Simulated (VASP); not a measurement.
# NaWO3 (Pm-3m) in VASP: further runs

Runs on NaWO3. Level: r2SCAN. Tasks: single point.

Everything below comes from runs of VASP 6.6.1. Logs are shortened: lines on timing, memory, paths and dates and some standing lists are left out, and cuts for length are marked.

## (1) The cell of the first run

It takes space group Pm-3m (No. 221, cubic). Conventional cell: a = 3.915 Å, b = 3.915 Å, c = 3.915 Å, α = 90.00°, β = 90.00°, γ = 90.00°. Within 3.6 Å of Na (site symmetry m-3m) lie 12 O at 2.77 Å and 8 W at 3.39 Å. W (site symmetry m-3m) has 6 O at 1.96 Å within 2.6 Å. O (site symmetry 4/mmm) has 2 W at 1.96 Å within 2.6 Å.

## (2) Single point, r2SCAN (12.00 Å³/atom)

Contents of POSCAR:

```
NaWO3
1.0
    3.9148854608      0.0000000000      0.0000000000
    0.0000000000      3.9148854608      0.0000000000
    0.0000000000      0.0000000000      3.9148854608
Na W O
1 1 3
Direct
    0.0000000000      0.0000000000      0.0000000000
    0.5000000000      0.5000000000      0.5000000000
    0.5000000000      0.5000000000      0.0000000000
    0.0000000000      0.5000000000      0.5000000000
    0.5000000000      0.0000000000      0.5000000000
```

Contents of INCAR.step1:

```
SYSTEM = NaWO3
PREC = Accurate
ENCUT = 520
ISMEAR = 0
SIGMA = 0.1
LREAL = .False.
LASPH = .True.
NELM = 80
NBANDS = 28
GGA = PE
ALGO = Normal
EDIFF = 1E-4
LWAVE = .True.
LCHARG = .False.
```

Contents of INCAR.step2:

```
SYSTEM = NaWO3
PREC = Accurate
ENCUT = 520
EDIFF = 1E-6
ISMEAR = 0
SIGMA = 0.1
LREAL = .False.
LASPH = .True.
NELM = 80
ALGO = Normal
ISIF = 2
LWAVE = .False.
LCHARG = .True.
METAGGA = R2SCAN
LMIXTAU = .True.
LELF = .True.
LVHAR = .True.
NBANDS = 28
ISTART = 1
```

Contents of KPOINTS:

```
Automatic mesh
0
Gamma
  10 10 10
  0 0 0
```

Potentials or basis: VASP PAW PBE potentials, release 64 (Na_pv, W_sv, O).

Started as:

```
cat potpaw_PBE.64/Na_pv/POTCAR potpaw_PBE.64/W_sv/POTCAR potpaw_PBE.64/O/POTCAR > POTCAR
cp INCAR.step1 INCAR
mpirun -np 1 vasp_std > vasp.out
cp INCAR.step2 INCAR
mpirun -np 1 vasp_std > vasp.out
```

OUTCAR:

```text
SYSTEM = NaWO3
   PREC = Accurate
   ENCUT = 520
   EDIFF = 1E-6
   ISMEAR = 0
   LREAL = .False.
   LASPH = .True.
   NELM = 80
   ISIF = 2
   METAGGA = R2SCAN
   ISTART = 1

 ion  position               nearest neighbor table
   1  0.000  0.000  0.000-
   2  0.500  0.500  0.500-   3 1.96   4 1.96   5 1.96   3 1.96   5 1.96   4 1.96
   3  0.500  0.500  0.000-   2 1.96   2 1.96
   4  0.000  0.500  0.500-   2 1.96   2 1.96
   5  0.500  0.000  0.500-   2 1.96   2 1.96

  LATTYP: Found a simple cubic cell.
 ALAT       =     3.9148854608

  Lattice vectors:

 A1 = (   3.9148854608,   0.0000000000,   0.0000000000)
 A2 = (   0.0000000000,   3.9148854608,   0.0000000000)
 A3 = (   0.0000000000,   0.0000000000,   3.9148854608)

Analysis of symmetry for initial positions (statically):
=====================================================================
 Subroutine PRICEL returns:
 Original cell was already a primitive cell.

 Routine SETGRP: Setting up the symmetry group for a
 simple cubic supercell.

 Subroutine GETGRP returns: Found 48 space group operations
 (whereof 48 operations were pure point group operations)
 out of a pool of 48 trial point group operations.

The static configuration has the point symmetry O_h .

Analysis of symmetry for dynamics (positions and initial velocities):
=====================================================================
 Subroutine PRICEL returns:
 Original cell was already a primitive cell.

 Routine SETGRP: Setting up the symmetry group for a
 simple cubic supercell.

 Subroutine GETGRP returns: Found 48 space group operations
 (whereof 48 operations were pure point group operations)
 out of a pool of 48 trial point group operations.

The dynamic configuration has the point symmetry O_h .

 Subroutine INISYM returns: Found 48 space group operations
 (whereof 48 operations are pure point group operations),
 and found     1 'primitive' translations

----------------------------------------------------------------------------------------

                                     Primitive cell

  volume of cell :      60.0008

  direct lattice vectors                    reciprocal lattice vectors
     3.914885461  0.000000000  0.000000000     0.255435315  0.000000000  0.000000000
     0.000000000  3.914885461  0.000000000     0.000000000  0.255435315  0.000000000
     0.000000000  0.000000000  3.914885461     0.000000000  0.000000000  0.255435315

  length of vectors
     3.914885461  3.914885461  3.914885461     0.255435315  0.255435315  0.255435315

  position of ions in fractional coordinates (direct lattice)
     0.000000000  0.000000000  0.000000000
     0.500000000  0.500000000  0.500000000
     0.500000000  0.500000000  0.000000000
     0.000000000  0.500000000  0.500000000
     0.500000000  0.000000000  0.500000000

  ion indices of the primitive-cell ions
   primitive index   ion index
                 1           1
                 2           2
                 3           3
                 4           4
                 5           5

----------------------------------------------------------------------------------------

 KPOINTS: Automatic mesh

Automatic generation of k-mesh.
 Grid dimensions read from file:
 generate k-points for:   10   10   10

 Generating k-lattice:

  Cartesian coordinates                     Fractional coordinates (reciprocal lattice)
     0.025543531  0.000000000  0.000000000     0.100000000  0.000000000  0.000000000
     0.000000000  0.025543531  0.000000000     0.000000000  0.100000000  0.000000000
     0.000000000  0.000000000  0.025543531     0.000000000  0.000000000  0.100000000

  Length of vectors
     0.025543531  0.025543531  0.025543531

  Shift w.r.t. Gamma in fractional coordinates (k-lattice)
     0.000000000  0.000000000  0.000000000

 Subroutine IBZKPT returns following result:
 ===========================================

 Found     56 irreducible k-points:

 Following reciprocal coordinates:
            Coordinates               Weight
  0.000000  0.000000  0.000000      1.000000
  0.100000  0.000000  0.000000      6.000000
  0.200000  0.000000  0.000000      6.000000
  0.300000  0.000000  0.000000      6.000000
  0.400000  0.000000  0.000000      6.000000
  0.500000  0.000000  0.000000      3.000000
[... 16 lines left out ...]
  0.200000  0.100000  0.100000     24.000000
  0.300000  0.100000  0.100000     24.000000
 [... further k-points ...]
   k-points           NKPTS =     56   k-points in BZ     NKDIM =     56   number of bands    NBANDS=     28
   number of dos      NEDOS =    301   number of ions     NIONS =      5
   total plane-waves  NPLWV =  27000
   dimension x,y,z NGX =    30 NGY =   30 NGZ =   30
   dimension x,y,z NGXF=    60 NGYF=   60 NGZF=   60
   ions per type =               1   1   3
   NGX,Y,Z   is equivalent  to a cutoff of  12.74, 12.74, 12.74 a.u.
   NGXF,Y,Z  is equivalent  to a cutoff of  25.48, 25.48, 25.48 a.u.
 SYSTEM =  NaWO3
   PREC   = accura    normal or accurate (medium, high low for compatibility)
   ISTART =      1    job   : 0-new  1-cont  2-samecut
   ICHARG =      0    charge: 1-file 2-atom 10-const
   ISPIN  =      1    spin polarized calculation?
   LNONCOLLINEAR =      F non collinear calculations
   LSORBIT =      F    spin-orbit coupling
   LASPH  =      T    aspherical Exc in radial PAW
   ENCUT  =  520.0 eV  38.22 Ry    6.18 a.u.   7.28  7.28  7.28*2*pi/ulx,y,z
   NELM   =     80;   NELMIN=  2; NELMDL=  0     # of ELM steps
   EDIFF  = 0.1E-05   stopping-criterion for ELM
   LREAL  =      F    real-space projection
   EDIFFG = 0.1E-04   stopping-criterion for IOM
   NSW    =      0    number of steps for IOM
   IBRION =     -1    ionic relax: 0-MD 1-quasi-New 2-CG
   NFREE  =      0    steps in history (QN), initial steepest desc. (CG)
   ISIF   =      2    stress and relaxation
   ISYM   =      2    0-nonsym 1-usesym 2-fastsym
   POTIM  = 0.5000    time-step for ionic-motion
   TEBEG  =    0.0;   TEEND  =   0.0 temperature during run
   PSTRESS=    0.0 pullay stress
   NELECT =      39.0000    total number of electrons
   NUPDOWN=      -1.0000    fix difference up-down
   EMIN   =  10.00;   EMAX   =-10.00  energy-range for DOS
   EFERMI =   0.00;   METHOD = LEGACY
   ISMEAR =     0;   SIGMA  =   0.10  broadening in eV -4-tet -1-fermi 0-gaus
   EFERMI_NEDOS =   21; number of points for ismear=-14 and -15
   IALGO  =     38    algorithm
   IMIX   =      4    mixing-type and parameters
     AMIX     =   0.40;   BMIX     =  1.00
     AMIX_MAG =   1.60;   BMIX_MAG =  1.00
  volume/ion in A,a.u.               =      12.00        80.98
  Fermi-wavevector in a.u.,A,eV,Ry     =   1.418112  2.679844 27.361896  2.011043
  Thomas-Fermi vector in A             =   2.539272
   LORBIT       =      0    0 simple, 1 ext, 2 COOP (PROOUT), +10 PAW based schemes
   METAGGA = R2SCAN    functional components
   LHFCALC =     F    Hartree Fock is set to
   AEXX    =    0.0000 exact exchange contribution
   IVDW    =     0    specifies the selected vdW correction
   LEPSILON=     F    determine dielectric tensor
   LRPA    =     F    only Hartree local field effects (RPA)
 non-spin polarized calculation
 Gauss-broadening in eV      SIGMA  =   0.10
  energy-cutoff  :      520.00
  volume of cell :       60.00
 maximum number of plane-waves:      1640
 NGX is ok and might be reduce to    30
   NGX = 15   NGY = 15   NGZ = 15

 number of electron      39.0000025 magnetization

 Free energy of the ion-electron system (eV)
  ---------------------------------------------------
  ext. energy  EPLUGINS =         0.00000000
  ---------------------------------------------------
  free energy    TOTEN  =       -84.20203678 eV

  energy without entropy =      -84.18971195  energy(sigma->0) =      -84.19587437

 E-fermi :   5.6122     XC(G=0): -11.3788

 val. band max:        5.5946938670   @ k =   0.2000   0.1000   0.0000
 cond. band min:       5.6165238711   @ k =   0.3000   0.2000   0.1000
 fundamental gap:      0.0218300041
 Fermi energy:         5.6122058153

 k-point     1 :       0.0000    0.0000    0.0000
  band No.  band energies     occupation
      1     -72.7817      2.00000
      2     -36.3082      2.00000
      3     -36.3082      2.00000
      4     -36.3082      2.00000
      5     -19.9697      2.00000
      6     -19.9697      2.00000
[... 20 lines left out ...]
     27      14.5555      0.00000
     28      16.8247      0.00000

 k-point     2 :       0.1000    0.0000    0.0000
  band No.  band energies     occupation
      1     -72.7817      2.00000
      2     -36.3151      2.00000
      3     -36.3080      2.00000
      4     -36.3080      2.00000
      5     -19.9727      2.00000
      6     -19.9696      2.00000
[... 20 lines left out ...]
     27      14.7176      0.00000
     28      16.8405      0.00000

 k-point     3 :       0.2000    0.0000    0.0000
  band No.  band energies     occupation
      1     -72.7816      2.00000
      2     -36.3329      2.00000
      3     -36.3073      2.00000
      4     -36.3073      2.00000
      5     -19.9804      2.00000
      6     -19.9692      2.00000
[... 20 lines left out ...]
     27      15.1634      0.00000
     28      17.0970      0.00000

 k-point     4 :       0.3000    0.0000    0.0000
  band No.  band energies     occupation
      1     -72.7814      2.00000
      2     -36.3548      2.00000
      3     -36.3064      2.00000
      4     -36.3064      2.00000
      5     -19.9899      2.00000
      6     -19.9688      2.00000
[... 20 lines left out ...]
     27      15.7692      0.00000
     28      17.7077      0.00000

 k-point     5 :       0.4000    0.0000    0.0000
  band No.  band energies     occupation
      1     -72.7813      2.00000
      2     -36.3724      2.00000
      3     -36.3057      2.00000
      4     -36.3057      2.00000
      5     -19.9975      2.00000
      6     -19.9685      2.00000
[... 20 lines left out ...]
     27      16.3225      0.00000
     28      17.9243      0.00000

 k-point     6 :       0.5000    0.0000    0.0000
  band No.  band energies     occupation
      1     -72.7813      2.00000
      2     -36.3791      2.00000
      3     -36.3054      2.00000
      4     -36.3054      2.00000
      5     -20.0003      2.00000
      6     -19.9684      2.00000
[... 463 lines left out ...]
      5     -19.9858      2.00000
      6     -19.9858      2.00000
[... 20 lines left out ...]
     27      15.2390      0.00000
     28      15.7799      0.00000

 k-point    22 :       0.1000    0.1000    0.1000
  band No.  band energies     occupation
      1     -72.7816      2.00000
      2     -36.3146      2.00000
      3     -36.3145      2.00000
      4     -36.3145      2.00000
      5     -19.9741      2.00000
      6     -19.9712      2.00000
[... 20 lines left out ...]
     27      14.6375      0.00000
     28      16.6866      0.00000

 k-point    23 :       0.2000    0.1000    0.1000
  band No.  band energies     occupation
      1     -72.7815      2.00000
      2     -36.3323      2.00000
      3     -36.3139      2.00000
      4     -36.3138      2.00000
      5     -19.9799      2.00000
      6     -19.9716      2.00000
[... 20 lines left out ...]
     27      15.0477      0.00000
     28      16.6410      0.00000

 k-point    24 :       0.3000    0.1000    0.1000
  band No.  band energies     occupation
      1     -72.7814      2.00000
      2     -36.3542      2.00000
      3     -36.3130      2.00000
      4     -36.3129      2.00000
      5     -19.9882      2.00000
      6     -19.9710      2.00000
[... 20 lines left out ...]
     27      15.6053      0.00000
     28      16.7350      0.00000

 [... further k-points ...]
[... 5 lines left out ...]
  --------------------------------------------------------------------------------------
  -------------------------------------------------------------------------------------
  Total       -1.8240905     -1.8240905     -1.8240905      0.0000000     -0.0000000     -0.0000000
  in kB      -48.7079413    -48.7079413    -48.7079413      0.0000000     -0.0000000     -0.0000000
  external PRESSURE =     -48.7079413 kB  Pullay stress =       0.0000000 kB

 VOLUME and BASIS-vectors are now :
 -----------------------------------------------------------------------------
  energy-cutoff  :      520.00
  volume of cell :       60.00
      direct lattice vectors                 reciprocal lattice vectors
     3.914885461  0.000000000  0.000000000     0.255435315  0.000000000  0.000000000
     0.000000000  3.914885461  0.000000000     0.000000000  0.255435315  0.000000000
     0.000000000  0.000000000  3.914885461     0.000000000  0.000000000  0.255435315

 POSITION                                       TOTAL-FORCE (eV/Angst)
 -----------------------------------------------------------------------------------
      0.00000      0.00000      0.00000         0.000000      0.000000      0.000000
      1.95744      1.95744      1.95744         0.000000      0.000000      0.000000
      1.95744      1.95744      0.00000         0.000000      0.000000      0.000000
      0.00000      1.95744      1.95744         0.000000      0.000000      0.000000
      1.95744      0.00000      1.95744         0.000000      0.000000      0.000000
 -----------------------------------------------------------------------------------
    total drift:                                0.000000      0.000000     -0.000000

  FREE ENERGIE OF THE ION-ELECTRON SYSTEM (eV)
  ---------------------------------------------------
  free  energy   TOTEN  =       -84.2020367831 eV

  energy  without entropy=      -84.1897119517  energy(sigma->0) =      -84.19587437
```

Run time: 4 min. Hardware: 1 thread of Oxide Virtual Turin-like, shared host; peak memory 0.19 GiB.

Results:

```
Free energy            : -84.2020 eV
Pressure               : -4.9 GPa
Band gap on the k mesh : zero (an odd number of electrons rules out a gap without spin polarisation)
```

Caveat: the cell stands under tension; the PAW data sets were made with another functional, which shifts forces and pressure a little; spin-orbit coupling is left out, which moves the levels of the heavy elements; an odd number of electrons without spin polarisation forces a metal; a magnetic or distorted state may lie lower.

## (3) Single point, r2SCAN (12.35 Å³/atom)

This run uses another cell than the first one, of 12.35 Å³/atom.

Edit POSCAR of step 2 so:

```diff
@@ -2,5 +2,5 @@
 1.0
-    3.9148854608      0.0000000000      0.0000000000
-    0.0000000000      3.9148854608      0.0000000000
-    0.0000000000      0.0000000000      3.9148854608
+    3.9525308996      0.0000000000      0.0000000000
+    0.0000000000      3.9525308996      0.0000000000
+    0.0000000000      0.0000000000      3.9525308996
 Na W O
```

Contents of INCAR.step1:

```
SYSTEM = NaWO3
  PREC = Accurate
  ENCUT = 520
  ISMEAR = 0
  SIGMA = 0.1
  LREAL = .False.
  LASPH = .True.
  NELM = 60
  NBANDS = 28
  GGA = PE
  ALGO = Normal
  EDIFF = 1E-4
  LWAVE = .True.
  LCHARG = .False.
```

Contents of INCAR.step2:

```
SYSTEM = NaWO3
  PREC = Accurate
  ENCUT = 520
  EDIFF = 1E-6
  ISMEAR = 0
  SIGMA = 0.1
  LREAL = .False.
  LASPH = .True.
  NELM = 60
  ALGO = Normal
  ISIF = 2
  LWAVE = .False.
  LCHARG = .True.
  METAGGA = R2SCAN
  LMIXTAU = .True.
  LELF = .True.
  LVHAR = .True.
  NBANDS = 28
  ISTART = 1
```

KPOINTS is that of step 2.

Potentials or basis: VASP PAW PBE potentials, release 64 (Na_pv, W_sv, O).

Started as:

```
cat potpaw_PBE.64/Na_pv/POTCAR potpaw_PBE.64/W_sv/POTCAR potpaw_PBE.64/O/POTCAR > POTCAR
cp INCAR.step1 INCAR
mpirun -np 1 vasp_std > vasp.out
cp INCAR.step2 INCAR
mpirun -np 1 vasp_std > vasp.out
```

It took 3 min on 1 thread of Oxide Virtual Turin-like, shared host; peak memory 0.2 GiB.

It converged, with:

```yaml
Free_energy: -84.1195 eV
Pressure: -10.4 GPa
Band_gap_on_the_k_mesh: zero (an odd number of electrons rules out a gap without spin polarisation)
```

Levels at points of the mesh, in eV from the Fermi level:
| k point | band 16 | band 17 | band 18 | band 19 | band 20 | band 21 | band 22 | band 23 |
| --- | --- | --- | --- | --- | --- | --- | --- | --- |
| (0.00, 0.00, 0.00) | -4.06 | -3.85 | -3.85 | -3.85 | -1.31 | -1.31 | -1.31 | 2.71 |
| (0.50, 0.00, 0.00) | -5.46 | -4.41 | -3.91 | -3.91 | -1.24 | 1.56 | 1.56 | 2.92 |
| (0.50, 0.50, 0.00) | -5.02 | -4.84 | -4.84 | -2.97 | 1.59 | 1.59 | 2.80 | 4.12 |
| (0.50, 0.50, 0.50) | -7.78 | -2.95 | -2.95 | -2.95 | 2.83 | 2.83 | 2.83 | 5.60 |

Caveat: the cell stands under tension; the PAW data sets were made with another functional, which shifts forces and pressure a little; spin-orbit coupling is left out, which moves the levels of the heavy elements; an odd number of electrons without spin polarisation forces a metal; a magnetic or distorted state may lie lower.

The gap in the log of VASP goes by the Fermi energy; the results here count the filled bands.